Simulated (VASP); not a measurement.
The system is TlSn.

```xyz
2
Lattice="3.6147 0.0000 0.0000 0.0000 3.6147 0.0000 0.0000 0.0000 4.3750" Properties=species:S:1:pos:R:3 pbc="T T T"
Tl    0.0000    0.0000    0.0000
Sn    1.8074    1.8074    2.1875
```

```yaml
Program: VASP 6.6.1
Task: relaxation of cell and atoms
Functional: r2SCAN
Dispersion: D4
Potentials_or_basis: VASP PAW PBE potentials, release 64 (Tl_d, Sn_d)
Cutoff: 600 eV
k_mesh: 7 × 7 × 6
Occupations: methfessel-paxton, width 0.1 eV
Spin: no spin polarisation
```

At the start: pressure -0.5 GPa; volume 28.58 Å³/atom.

How do energy, volume and symmetry change on relaxing?

Over 14 steps the energy falls by 18.6 meV/atom and the volume is 28.06 Å³/atom (-1.8 %); space group P4/mmm (No. 123, to 0.05 Å).

Step by step:
| step | energy change (eV) | largest force (eV/Å) | pressure (GPa) | volume (Å³) |
| --- | --- | --- | --- | --- |
| 1 | 0.0000 | 0.0000 | -0.52 | 57.16 |
| 2 | -0.0013 | 0.0000 | -0.02 | 56.41 |
| 3 | -0.0013 | 0.0000 | 0.01 | 56.36 |
| 4 | -0.0016 | 0.0000 | 0.03 | 56.33 |
| 5 | -0.0024 | 0.0000 | 0.09 | 56.22 |
| 6 | -0.0033 | 0.0000 | 0.35 | 56.01 |
| 7 | -0.0154 | 0.0000 | 0.74 | 55.55 |
| 8 | -0.0304 | 0.0000 | 1.39 | 54.53 |
| 9 | -0.0298 | 0.0000 | 1.47 | 54.43 |
| 10 | -0.0303 | 0.0000 | 1.42 | 54.49 |
| 11 | -0.0322 | 0.0000 | 1.20 | 54.72 |
| 12 | -0.0360 | 0.0000 | 0.57 | 55.42 |
| 13 | -0.0358 | 0.0000 | -0.59 | 56.85 |
| 14 | -0.0372 | 0.0000 | -0.01 | 56.11 |

Final structure:
```yaml
crystal:
  lattice:
    - [3.75533, 0.00000, 0.00000]
    - [0.00000, 3.75533, 0.00000]
    - [0.00000, 0.00000, 3.97881]
  atoms:
    - { symbol: Tl, position: [0.00000, 0.00000, 0.00000] }
    - { symbol: Sn, position: [0.50000, 0.50000, 0.50000] }
```

Caveat: the PAW data sets were made with another functional, which shifts forces and pressure a little; pairwise dispersion overbinds metals, which lowers pressure and volume.

The r2SCAN+D4 cell relaxation behind this (2 atoms in its input) took 16 min of wall time on one MPI rank of Intel Xeon Platinum 8488C (Sapphire Rapids). Command: `mpirun -np 1 vasp_std > vasp.out`. The host was shared with other jobs, which can slow a run.
